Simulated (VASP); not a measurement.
# ZnAg (Pm-3m) in VASP: single point with PBEsol

Aim: the single point of ZnAg with PBEsol.

Program: VASP 6.6.1. These are calculated values, not measurements. Logs are shortened: lines on timing, memory, paths and dates and some standing lists are left out, and cuts for length are marked.

### Step 1. The cell of the first run

Symmetry: Pm-3m, No. 221, cubic system. The conventional cell has a = 3.156 Å, b = 3.156 Å, c = 3.156 Å, α = 90.00°, β = 90.00°, γ = 90.00°. Within 3.6 Å of Zn (site symmetry m-3m) lie 8 Ag at 2.73 Å and 6 Zn at 3.16 Å. Within 3.6 Å of Ag (site symmetry m-3m) lie 8 Zn at 2.73 Å and 6 Ag at 3.16 Å.

### Step 2. Single point, PBEsol

Contents of INCAR:

```
SYSTEM = ZnAg
  PREC = Accurate
  ENCUT = 500
  EDIFF = 1E-6
  ISMEAR = 1
  SIGMA = 0.1
  LREAL = .FALSE.
  LASPH = .TRUE.
  NELM = 120
  ALGO = Normal
  ISIF = 2
  LWAVE = .FALSE.
  LCHARG = .FALSE.
  GGA = PS
  NBANDS = 18
  GGA_COMPAT = .FALSE.
```

Contents of KPOINTS:

```
Automatic mesh
0
G
  6 6 6
  0 0 0
```

Contents of POSCAR:

```
ZnAg
1.0
    3.1560000000      0.0000000000      0.0000000000
    0.0000000000      3.1560000000      0.0000000000
    0.0000000000      0.0000000000      3.1560000000
Zn Ag
1 1
Direct
    0.5000000000      0.5000000000      0.5000000000
    0.0000000000      0.0000000000      0.0000000000
```

Potentials or basis: VASP PAW PBE potentials, release 64 (Zn, Ag).

Command:

```bash
$ cat potpaw_PBE.64/Zn/POTCAR potpaw_PBE.64/Ag/POTCAR > POTCAR
$ mpirun -np 1 vasp_std > vasp.out
```

OUTCAR:

```text
SYSTEM = ZnAg
   PREC = Accurate
   ENCUT = 500
   EDIFF = 1E-6
   ISMEAR = 1
   LREAL = .FALSE.
   LASPH = .TRUE.
   NELM = 120
   ISIF = 2
   GGA = PS

 ion  position               nearest neighbor table
   1  0.500  0.500  0.500-   2 2.73   2 2.73   2 2.73   2 2.73   2 2.73   2 2.73   2 2.73   2 2.73

   2  0.000  0.000  0.000-   1 2.73   1 2.73   1 2.73   1 2.73   1 2.73   1 2.73   1 2.73   1 2.73

  LATTYP: Found a simple cubic cell.
 ALAT       =     3.1560000000

  Lattice vectors:

 A1 = (   3.1560000000,   0.0000000000,   0.0000000000)
 A2 = (   0.0000000000,   3.1560000000,   0.0000000000)
 A3 = (   0.0000000000,   0.0000000000,   3.1560000000)

Analysis of symmetry for initial positions (statically):
=====================================================================
 Subroutine PRICEL returns:
 Original cell was already a primitive cell.

 Routine SETGRP: Setting up the symmetry group for a
 simple cubic supercell.

 Subroutine GETGRP returns: Found 48 space group operations
 (whereof 48 operations were pure point group operations)
 out of a pool of 48 trial point group operations.

The static configuration has the point symmetry O_h .

Analysis of symmetry for dynamics (positions and initial velocities):
=====================================================================
 Subroutine PRICEL returns:
 Original cell was already a primitive cell.

 Routine SETGRP: Setting up the symmetry group for a
 simple cubic supercell.

 Subroutine GETGRP returns: Found 48 space group operations
 (whereof 48 operations were pure point group operations)
 out of a pool of 48 trial point group operations.

The dynamic configuration has the point symmetry O_h .

 Subroutine INISYM returns: Found 48 space group operations
 (whereof 48 operations are pure point group operations),
 and found     1 'primitive' translations

----------------------------------------------------------------------------------------

                                     Primitive cell

  volume of cell :      31.4348

  direct lattice vectors                    reciprocal lattice vectors
     3.156000000  0.000000000  0.000000000     0.316856781  0.000000000  0.000000000
     0.000000000  3.156000000  0.000000000     0.000000000  0.316856781  0.000000000
     0.000000000  0.000000000  3.156000000     0.000000000  0.000000000  0.316856781

  length of vectors
     3.156000000  3.156000000  3.156000000     0.316856781  0.316856781  0.316856781

[... 74 lines left out ...]
   NELM   =    120;   NELMIN=  2; NELMDL= -5     # of ELM steps
   EDIFF  = 0.1E-05   stopping-criterion for ELM
   LREAL  =      F    real-space projection
   EDIFFG = 0.1E-04   stopping-criterion for IOM
   NSW    =      0    number of steps for IOM
   IBRION =     -1    ionic relax: 0-MD 1-quasi-New 2-CG
   NFREE  =      0    steps in history (QN), initial steepest desc. (CG)
   ISIF   =      2    stress and relaxation
   ISYM   =      2    0-nonsym 1-usesym 2-fastsym
   POTIM  = 0.5000    time-step for ionic-motion
   TEBEG  =    0.0;   TEEND  =   0.0 temperature during run
   PSTRESS=    0.0 pullay stress
   NELECT =      23.0000    total number of electrons
   NUPDOWN=      -1.0000    fix difference up-down
   EMIN   =  10.00;   EMAX   =-10.00  energy-range for DOS
   EFERMI =   0.00;   METHOD = LEGACY
   ISMEAR =     1;   SIGMA  =   0.10  broadening in eV -4-tet -1-fermi 0-gaus
   EFERMI_NEDOS =   21; number of points for ismear=-14 and -15
   IALGO  =     38    algorithm
   IMIX   =      4    mixing-type and parameters
     AMIX     =   0.40;   BMIX     =  1.00
     AMIX_MAG =   1.60;   BMIX_MAG =  1.00
  volume/ion in A,a.u.               =      15.72       106.07
  Fermi-wavevector in a.u.,A,eV,Ry     =   1.475187  2.787699 29.608687  2.176177
  Thomas-Fermi vector in A             =   2.589867
   LORBIT       =      0    0 simple, 1 ext, 2 COOP (PROOUT), +10 PAW based schemes
   GGA     = PS    functional components
   LHFCALC =     F    Hartree Fock is set to
   AEXX    =    0.0000 exact exchange contribution
   IVDW    =     0    specifies the selected vdW correction
   LEPSILON=     F    determine dielectric tensor
   LRPA    =     F    only Hartree local field effects (RPA)
 non-spin polarized calculation
 Methfessel and Paxton  Order N= 1 SIGMA  =   0.10
  energy-cutoff  :      500.00
  volume of cell :       31.43
 maximum number of plane-waves:       840
 NGX is ok and might be reduce to    24
   NGX = 11   NGY = 11   NGZ = 11

 number of electron      23.0000018 magnetization

 Free energy of the ion-electron system (eV)
  ---------------------------------------------------
  ext. energy  EPLUGINS =         0.00000000
  ---------------------------------------------------
  free energy    TOTEN  =        -4.93448662 eV

  energy without entropy =       -4.93495144  energy(sigma->0) =       -4.93464156

 E-fermi :   6.1989     XC(G=0): -12.2411

 val. band max:        6.1288614636   @ k =   0.5000   0.3333   0.3333
 cond. band min:       6.2384077932   @ k =   0.3333   0.3333   0.0000
 fundamental gap:      0.1095463296
 Fermi energy:         6.1988600736

 k-point     1 :       0.0000    0.0000    0.0000
  band No.  band energies     occupation
      1      -3.3052      2.00000
      2      -1.6937      2.00000
      3      -1.6937      2.00000
      4      -1.0937      2.00000
      5      -1.0937      2.00000
      6      -1.0937      2.00000
[... 397 lines left out ...]
      5      -0.7855      2.00000
      6      -0.0296      2.00000
[... 10 lines left out ...]
     17      10.8952      0.00000
     18      12.4525      0.00000

------------------------ aborting loop because EDIFF is reached ----------------------------------------

  FORCE on cell =-STRESS in cart. coord.  units (eV):
  Direction    XX          YY          ZZ          XY          YZ          ZX
  --------------------------------------------------------------------------------------
  -------------------------------------------------------------------------------------
  Total       -0.6090919     -0.6090919     -0.6090919     -0.0000000     -0.0000000      0.0000000
  in kB      -31.0443375    -31.0443375    -31.0443375     -0.0000000     -0.0000000      0.0000000
  external PRESSURE =     -31.0443375 kB  Pullay stress =       0.0000000 kB

 VOLUME and BASIS-vectors are now :
 -----------------------------------------------------------------------------
  energy-cutoff  :      500.00
  volume of cell :       31.43
      direct lattice vectors                 reciprocal lattice vectors
     3.156000000  0.000000000  0.000000000     0.316856781  0.000000000  0.000000000
     0.000000000  3.156000000  0.000000000     0.000000000  0.316856781  0.000000000
     0.000000000  0.000000000  3.156000000     0.000000000  0.000000000  0.316856781

 POSITION                                       TOTAL-FORCE (eV/Angst)
 -----------------------------------------------------------------------------------
      1.57800      1.57800      1.57800         0.000000      0.000000      0.000000
      0.00000      0.00000      0.00000         0.000000      0.000000      0.000000
 -----------------------------------------------------------------------------------
    total drift:                                0.000000      0.000000     -0.000000

  FREE ENERGIE OF THE ION-ELECTRON SYSTEM (eV)
  ---------------------------------------------------
  free  energy   TOTEN  =        -4.9344866193 eV

  energy  without entropy=       -4.9349514357  energy(sigma->0) =       -4.93464156
```

OSZICAR:

```text
N       E                     dE             d eps       ncg     rms          rms(c)
DAV:   1     0.127094161626E+03    0.12709E+03   -0.11161E+04   728   0.163E+03
DAV:   2    -0.637574740353E+00   -0.12773E+03   -0.12221E+03   720   0.303E+02
DAV:   3    -0.549706424527E+01   -0.48595E+01   -0.48353E+01   788   0.671E+01
DAV:   4    -0.553318260859E+01   -0.36118E-01   -0.36110E-01   790   0.525E+00
DAV:   5    -0.553354143731E+01   -0.35883E-03   -0.35882E-03   782   0.539E-01    0.674E+00
DAV:   6    -0.496621990630E+01    0.56732E+00   -0.21365E+00   760   0.181E+01    0.429E+00
DAV:   7    -0.494535741629E+01    0.20862E-01   -0.35529E-02   852   0.419E+00    0.242E+00
DAV:   8    -0.493456607968E+01    0.10791E-01   -0.79689E-03   750   0.943E-01    0.155E-01
DAV:   9    -0.493448052730E+01    0.85552E-04   -0.20964E-04   980   0.292E-01    0.495E-02
DAV:  10    -0.493448874731E+01   -0.82200E-05   -0.46735E-05   910   0.823E-02    0.113E-02
DAV:  11    -0.493448664450E+01    0.21028E-05   -0.85073E-06   772   0.406E-02    0.334E-03
DAV:  12    -0.493448661935E+01    0.25153E-07   -0.94133E-08   382   0.398E-03
   1 F= -.49344866E+01 E0= -.49346416E+01  d E =0.464816E-03
```

Wall time 9.3 s (1 thread of Intel Xeon Platinum 8375C at 2.90GHz (Ice Lake), shared host); peak memory 0.14 GiB.

What came out:

| Property | Result |
| --- | --- |
| Free energy | -4.9345 eV |
| Pressure | -3.1 GPa |
| Band gap on the k mesh | zero (an odd number of electrons rules out a gap without spin polarisation) |

Caveat: the cell stands under tension; the PAW data sets were made with another functional, which shifts forces and pressure a little.
